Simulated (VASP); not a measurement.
The cell holds one Ag (fcc) (111) slab, with vacuum along c, ions free to move until forces fall under 0.03 eV/Å, no reconstruction beyond this cell, dipole correction on.

Consider the following.

```
Ag
1.0
    2.93271     0.00000     0.00000
   -1.46635     2.53980     0.00000
    0.00000     0.00000    24.78896
Ag
4
Direct
  0.00000   0.00000   0.35549
  0.66667   0.33333   0.45162
  0.33333   0.66667   0.54838
  0.00000   0.00000   0.64451
```

Method: PBE GGA, VASP's PBE PAW potentials (set 64) (plane waves; VASP 6.6.1). Settings: 400 eV cut-off, 11×11×1 Γ-centred mesh, first-order Methfessel-Paxton smearing of 0.10 eV, potentials Ag.

Slab and bulk use different k-meshes, so the surface energy is good to a few per cent at best.

| Quantity | Value |
|---|---|
| surface energy | 43 meV/Å² |
| work function | 4.54 eV |
| band gap (on the k-mesh) | none (metal, semimetal or under 0.01 eV) |

Measured: work function 4.53 eV (computed value off by +0.01 eV), as given by Abhirup Patra et al., Proceedings of the National Academy of Sciences (2017), arXiv:1702.08515.

The cell is a thin slab with vacuum, built from Ag (fcc): (111) face.
